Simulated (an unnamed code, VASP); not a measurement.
**LiPS3 in two plane-wave programs**

One calculation is typed for both programs; each brings its own data sets. How far apart do they land? The cell is taken from a series of runs on this material, whose earlier steps may have relaxed, scaled, displaced or heated it; both programs get it as it stands.

Main program and level: unnamed code; plane waves, with VASP 6.6.1 beside it; HSE06.

## (1) The structure

It takes space group C2/m (No. 12, monoclinic). The conventional cell has a = 10.782 Å, b = 6.797 Å, c = 6.329 Å, α = 90.00°, β = 125.57°, γ = 90.00°. Nearest to Li lie 4 S at 2.48 to 2.53 Å. P has 4 S at 1.98 to 2.14 Å nearest. S has 2 P at 2.14 Å nearest. S has 1 P at 2.01 Å and 2 Li at 2.53 Å nearest. Nearest to S lie 1 P at 1.98 Å and 2 Li at 2.48 Å. Farther neighbours and most contacts between anions are not listed.

## (2) the unnamed code: single point, HSE06

The unnamed code runs on its PAW soft_1 files.

A single point takes one fixed geometry, so differences don't come from the geometry; what else differs is listed under the comparison.

File input.yaml:

```yaml
crystal:
  lattice:
    - [5.391066, -3.398395, 0.0]
    - [5.391066, 3.398395, 0.0]
    - [-3.681915875, 0.0, 5.1482160926]
  atoms:
    - { symbol: Li, position: [0.7616267722, 0.2383732278, 0.0] }
    - { symbol: Li, position: [0.2383732278, 0.7616267722, 0.0] }
    - { symbol: P, position: [0.1572547007, 0.1572547007, 0.5842912633] }
    - { symbol: P, position: [0.8427452993, 0.8427452993, 0.4157087367] }
    - { symbol: S, position: [0.2308999754, 0.7691000246, 0.5] }
    - { symbol: S, position: [0.7691000246, 0.2308999754, 0.5] }
    - { symbol: S, position: [0.2053790632, 0.2053790632, 0.3207477991] }
    - { symbol: S, position: [0.7946209368, 0.7946209368, 0.6792522009] }
    - { symbol: S, position: [0.3272293085, 0.3272293085, 0.9588917328] }
    - { symbol: S, position: [0.6727706915, 0.6727706915, 0.0411082672] }
kpoints:
  mp_grid: { grid: [2, 2, 4] }
  band_path:
    path:
      - [0.0, 0.0, 0.0]
      - [-0.400156, 0.400156, 0.0]
      - [-0.599844, -0.400156, 0.0]
      - [-0.5, -0.5, 0.0]
      - [-0.5, -0.5, 0.5]
      - [-0.74864416, -0.25135584, 0.5]
      - [-0.25135584, 0.25135584, 0.5]
      - [0.0, 0.0, 0.5]
      - [-0.1, -0.1, 0.0]
    npoints: 1
hamiltonian:
  xc: hse06
  pseudopotentials: { kind: paw, paw: { folder: soft_1 } }
scf:
  occupations: { method: fixed }
  n_extra_bands: 7
output:
  eigenvalues: true
```

Run with:

```
$ dft run input.yaml --threads 2 --pin off --max-ram 92160MiB --backend cuda --events-out ev --progress --plain --runs-dir out --devices 1 --max-vram 13GiB
```

Numbers of over 12 decimals in the logs are rounded to 6 here.

Log:

```text
scf.n_extra_bands = 7 over 26 filled bands (N_el = 52.0): the run solves 33 bands
GPUs: using 1 of 1 available (devices: 1).
Engine: dft, x86_64-unknown-linux-gnu
Pseudopotentials: kind: paw
Pseudopotential: Li, paw, valence charge 3, recommended cutoff 420 eV (normal), soft_1/Li.paw
Pseudopotential: P, paw, valence charge 5, recommended cutoff 420 eV (normal), soft_1/P.paw
Pseudopotential: S, paw, valence charge 6, recommended cutoff 420 eV (normal), soft_1/S.paw
Functional definition: HSE06
  parameter a = 0.25
  parameter omega = 0.11/bohr
  exchange = pbe_x - a*pbe_x_sr(omega) + a*exact_x_sr(omega)
  correlation = pbe_c
davidson cushion auto → on  (no smearing: the cushion is to keep the highest requested band from converging to the state above it; pin scf.eigensolver.cushion to override)
device memory: the entry about to start is reckoned to put 1.8 GiB on a device that reports 47.1 GiB free (of which the cap on the GPU budget leaves the run 13.0 GiB)
GPU FFT provider: cuFFT
GPU libraries: cuBLAS 13.8.2, cuFFT 12.4.0, cuSOLVER 12.3.4
Crystal: 10 atoms, lattice volume = 188.641 Å³
Basis set: ecut = 420 eV, 3721 PW (Γ)
Bands: 33, of which v1, the nominal top of the filled ones, is band 26 counted from 1 (25 counted from 0)
Symmetry: 4 space group operations
Space group: C2/m (ITA 12), of the structure as read, at distance tolerance 5.7e-5 Å
k-points: 9 of 16
Non-local potential: Li, projectors of the file, l = 0: 3, l = 1: 2, l = 2: 1
Non-local potential: P, projectors of the file, l = 0: 2, l = 1: 2, l = 2: 1
Non-local potential: S, projectors of the file, l = 0: 2, l = 1: 2, l = 2: 1
PAW form: soft (Blöchl's): semilocal exchange-correlation on the pseudo side does not see the compensation charge
PAW frozen core: P, regenerated for the run's functional, and the local potential with it (the file was generated under x = pbe(κ = 0.804, μ = 0.219515), c = pbe(β = 0.066725))
PAW frozen core: S, regenerated for the run's functional, and the local potential with it (the file was generated under x = pbe(κ = 0.804, μ = 0.219515), c = pbe(β = 0.066725))
PAW one-centre angular grid: Li, 110 points (default); XC on 160 Gauss nodes
PAW one-centre angular grid: P, 110 points (default); XC on 64 Gauss nodes
PAW one-centre angular grid: S, 110 points (default); XC on 64 Gauss nodes
Initial density: superposition of atomic densities (chi_scale 0.1, normalization cell, long waves kept (reshape's long-wave potential 0.03 eV rms))
Initial wavefunctions: pseudopotential atomic-orbital guess
GPU buffer pool allocated for 91125 grid points (all kernels)
GPU transforms: local potential and band sums: pruned to the plane-wave sphere, on 45×45×45
Functional: x = pbe(κ = 0.804, μ = 0.219515), c = pbe(β = 0.066725), warm-up for x = pbe(κ = 0.804, μ = 0.219515) + 0.25 (exact − pbe) at short range (hse, ω = 0.207870 Å⁻¹), c = pbe(β = 0.066725); HSE06 as pw.x's `hse` composes it (authors' and Libxc's form: `xc: wpbeh`)
SCF iter   1: F=—  HF=-7340.303426 eV  |F-HF|=—  |Δ(HF+E_count)|=         —  Δρ=4.69e-2  dr2=6.32e0  ethr=1.00e-1  ⟨swp⟩=5.3  Hψ=1046  notcnv=0
preconditioner: auto → none  [insulator: Δε(μ)=2.583 eV  Ē_g=9.936 eV  n_scr=26 (ndim 8)  ℏωp=18.7 eV  f_vac=0.000]
SCF iter   2: F=—  HF=-7338.764117 eV  |F-HF|=—  |Δ(HF+E_count)|=    1.54e0  Δρ=2.27e-2  dr2=1.37e0  ethr=1.21e-2  ⟨swp⟩=4.3  Hψ=872  notcnv=0
SCF iter   3: F=—  HF=-7338.526516 eV  |F-HF|=—  |Δ(HF+E_count)|=   2.38e-1  Δρ=1.19e-2  dr2=3.12e-1  ethr=2.64e-3  ⟨swp⟩=3.6  Hψ=826  notcnv=0
SCF iter   4: F=—  HF=-7338.483210 eV  |F-HF|=—  |Δ(HF+E_count)|=   4.33e-2  Δρ=5.48e-3  dr2=5.51e-2  ethr=6.01e-4  ⟨swp⟩=3.1  Hψ=738  notcnv=0
iter 5 solved again at ethr=7.94e-6 eV; its pass at ethr=1.06e-4 eV (dr2=4.13e-3 eV) is discarded
SCF iter   5: F=—  HF=-7338.475526 eV  |F-HF|=—  |Δ(HF+E_count)|=   7.68e-3  Δρ=1.70e-3  dr2=4.05e-3  ethr=7.94e-6  ⟨swp⟩=3.3  Hψ=1463  notcnv=0
SCF iter   6: F=-7338.475724 eV  HF=-7338.475615 eV  |F-HF|=1.09e-4  |Δ(HF+E_count)|=   8.87e-5  Δρ=4.07e-4  dr2=1.97e-4  ethr=7.79e-6  ⟨swp⟩=3.2  Hψ=726  notcnv=0
SCF 1 stopped early in 6 iterations: F = -7338.475724 eV  dr2 = 1.97e-4
  greatest PAW one-centre occupation: 1.000 electrons in one spin orbital (limit 2), on the Li atom at site 1 (counted from 0), in its partial waves of l = 0
device memory: the entry about to start is reckoned to put 2.2 GiB on a device that reports 48.2 GiB free (of which the cap on the GPU budget leaves the run 13.0 GiB)
GPU FFT provider: cuFFT
GPU libraries: cuBLAS 13.8.2, cuFFT 12.4.0, cuSOLVER 12.3.4
Initial density: handed on by an earlier stage of this run
Initial wavefunctions: those handed on with the density
GPU buffer pool allocated for 91125 grid points (all kernels)
GPU transforms: local potential and band sums: pruned to the plane-wave sphere, on 45×45×45
Functional: x = pbe(κ = 0.804, μ = 0.219515) + 0.25 (exact − pbe) at short range (hse, ω = 0.207870 Å⁻¹), c = pbe(β = 0.066725); HSE06 as pw.x's `hse` composes it (authors' and Libxc's form: `xc: wpbeh`)
Exchange kernel: α = 0.2500, screened, ω = 0.2079 Å⁻¹, Wigner–Seitz truncation, v(0) = 1006.7997 eV·Å³, q-mesh 2×2×4, nearest image of the exchange supercell L = 12.75 Å, pair-density grid 24×24×24, without the augmentation charges, whose exchange is taken in its separable form by FFT convolution over the k-point mesh (sized by the pseudopotential files, 36×36×36 at the most), smooth part of the exact exchange by density-matrix convolution in up to 2.02 GiB of GPU memory as planned if the GPU has room (build and FFT work areas not counted)
Frozen-core exchange: fock
SCF iter   1: F=—  HF=-7342.932909 eV  |F-HF|=—  |Δ(HF+E_count)|=         —  Δρ=4.94e-3  dr2=6.78e-2  ethr=3.79e-6  ⟨swp⟩=8.1  Hψ=1630  notcnv=0
preconditioner: auto → none  [insulator: Δε(μ)=2.788 eV  Ē_g=11.294 eV  n_scr=26 (ndim 8)  ℏωp=18.7 eV  f_vac=0.000]
SCF iter   2: F=—  HF=-7342.912309 eV  |F-HF|=—  |Δ(HF+E_count)|=   2.06e-2  Δρ=1.12e-3  dr2=4.39e-3  ethr=3.79e-6  ⟨swp⟩=5.0  Hψ=1202  notcnv=0
SCF iter   3: F=—  HF=-7342.930071 eV  |F-HF|=—  |Δ(HF+E_count)|=   1.78e-2  Δρ=8.42e-4  dr2=1.39e-3  ethr=3.79e-6  ⟨swp⟩=4.0  Hψ=1004  notcnv=0
SCF iter   4: F=—  HF=-7342.929618 eV  |F-HF|=—  |Δ(HF+E_count)|=   4.52e-4  Δρ=1.06e-4  dr2=7.58e-5  ethr=2.56e-6  ⟨swp⟩=3.0  Hψ=736  notcnv=0
SCF iter   5: F=—  HF=-7342.930166 eV  |F-HF|=—  |Δ(HF+E_count)|=   5.48e-4  Δρ=1.57e-4  dr2=3.97e-5  ethr=3.55e-8  ⟨swp⟩=5.2  Hψ=1188  notcnv=0
SCF iter   6: F=-7342.930152 eV  HF=-7342.930153 eV  |F-HF|=5.92e-7  |Δ(HF+E_count)|=   1.34e-5  Δρ=1.84e-5  dr2=2.16e-6  ethr=3.55e-8  ⟨swp⟩=3.4  Hψ=893  notcnv=0
SCF 2 stopped early in 6 iterations: F = -7342.930152 eV  dr2 = 2.16e-6
  greatest PAW one-centre occupation: 0.999 electrons in one spin orbital (limit 2), on the Li atom at site 1 (counted from 0), in its partial waves of l = 0
hybrid outer 1: dexx = +2.214e-2 eV, tail = 1.84e-5 eV
GPU FFT provider: cuFFT
GPU libraries: cuBLAS 13.8.2, cuFFT 12.4.0, cuSOLVER 12.3.4
GPU buffer pool allocated for 91125 grid points (all kernels)
GPU transforms: local potential and band sums: pruned to the plane-wave sphere, on 45×45×45
Exchange kernel: α = 0.2500, screened, ω = 0.2079 Å⁻¹, Wigner–Seitz truncation, v(0) = 1006.7997 eV·Å³, q-mesh 2×2×4, nearest image of the exchange supercell L = 12.75 Å, pair-density grid 24×24×24, without the augmentation charges, whose exchange is taken in its separable form by FFT convolution over the k-point mesh (sized by the pseudopotential files, 36×36×36 at the most), smooth part of the exact exchange by density-matrix convolution in up to 2.02 GiB of GPU memory as planned if the GPU has room (build and FFT work areas not counted)
Frozen-core exchange: fock
SCF iter   1: F=—  HF=-7342.929987 eV  |F-HF|=—  |Δ(HF+E_count)|=         —  Δρ=2.43e-5  dr2=1.01e-6  ethr=1.77e-7  ⟨swp⟩=3.9  Hψ=705  notcnv=0
preconditioner: auto → none  [insulator: Δε(μ)=2.746 eV  Ē_g=11.291 eV  n_scr=26 (ndim 8)  ℏωp=18.7 eV  f_vac=0.000]
iter 2 solved again at ethr=1.11e-10 eV; its pass at ethr=1.44e-9 eV (dr2=5.79e-8 eV) is discarded
SCF iter   2: F=—  HF=-7342.929987 eV  |F-HF|=—  |Δ(HF+E_count)|=   7.12e-8  Δρ=8.24e-6  dr2=1.28e-7  ethr=1.11e-10  ⟨swp⟩=2.6  Hψ=1692  notcnv=0
SCF iter   3: F=-7342.929988 eV  HF=-7342.929988 eV  |F-HF|=1.55e-8  |Δ(HF+E_count)|=   4.53e-7  Δρ=2.89e-6  dr2=2.25e-8  ethr=1.11e-10  ⟨swp⟩=6.2  Hψ=1017  notcnv=0  defer=8
SCF 3 converged in 3 iterations: F = -7342.929988 eV  dr2 = 2.25e-8
hybrid outer 2: dexx = +6.233e-7 eV, tail = 4.83e-8 eV, Δε = 6.07e-4 eV (about 3.58e-5 eV left of the loop's levels)
device memory: the entry about to start is reckoned to put 1.0 GiB on a device that reports 42.1 GiB free (of which the cap on the GPU budget leaves the run 13.0 GiB)
NSCF: frozen V_eff on 9 k-points
hybrid SCF converged: 2 outer / 9 inner (+6 warm-up), last move |dexx| = 6.23e-7 eV, tail = 4.83e-8 eV
Stability not checked: this state was not tested for a lower state beside it, because the functional holds exact exchange (a hybrid, or Hartree-Fock), whose exchange loop this test does not read (fock_operator; see scf.lower_state_search)
Free energy (F): -7342.929988 eV
Frozen-core exchange: fock
Harris-Foulkes:  -7342.929988 eV  (|F-HF|=1.55e-8)
Internal energy: -7342.929988 eV  (E = F + TS)
E sigma→0 (E₀):  -7342.929988 eV
Fermi energy:    4.186582 eV
--- Per-component energies (eV) ---
  E_band       = -286.671376
  E_kinetic    = 813.646481
  E_local      = -1249.624506  (includes V_loc(G=0)·N_el)
  E_nonlocal   = 228.039044
  E_hartree    = 372.191601
  E_xc         = -565.355921
  E_vxc        = -521.207413  (∫ρ·V_xc dr)
  E_exx        = -107.607260  (= α·E_x^exact, valence–valence)
  E_paw        = -4846.268374  (= ΣΔE_a)
  E_vpaw       = -86.694247  (= ΣTr[D̂ρ^β])
  E_aug_tail   = 0.000514  (compensation charges beyond the density's cutoff)
  E_ewald      = -1987.240171
  E_core_change = -0.711395  (= ΣΔE_core)
  E_smearing   = -0.000000  (= −TS)
  E_closure    = -0.000000  (closes the sum)
  Σ components = -7342.929988   (vs F -7342.929988, Δ=0.00e0)
--- Band table (eV; the first three rows and the last of 9) ---
  k-point 0: bands = [... 22 lower, 3.1502, 3.7767, 3.8237, 4.1866, 7.3880, 7.7433, 8.3562, 8.9494, ... 3 higher]
  k-point 1: bands = [... 22 lower, 3.4315, 3.5538, 3.6160, 3.7045, 7.0654, 7.8801, 7.9619, 8.7762, ... 3 higher]
  k-point 2: bands = [... 22 lower, 3.1806, 3.2051, 3.3449, 3.4888, 6.9327, 7.8118, 7.8517, 8.9488, ... 3 higher]
  k-point 8: bands = [... 22 lower, 3.1582, 3.2519, 3.4622, 3.6417, 7.7946, 7.9536, 8.9011, 8.9149, ... 3 higher]
```

Elapsed: 23 s, on 1 × NVIDIA H100 80GB HBM3 (shared by up to 6 runs) with 2 threads of AMD EPYC 7R13 (Zen 3), shared host; peak memory 1.1 GiB.

(Continued in part 2 of 2.)

[Lines on the potential files, build, host, timing and source positions are cut from VASP's logs without a mark.]

[Logs are printed without paths, hosts, clocks, repeated set-up lines and the standing remarks that a program may print on its own settings, such as how far it seeks lower states.]

[Hosts, paths, dates, database ids (printed as entryN), source tags and the programs' standing remarks are cut or masked in the printed files.]

[VASP runs that did not converge can be left out without a line of their own.]
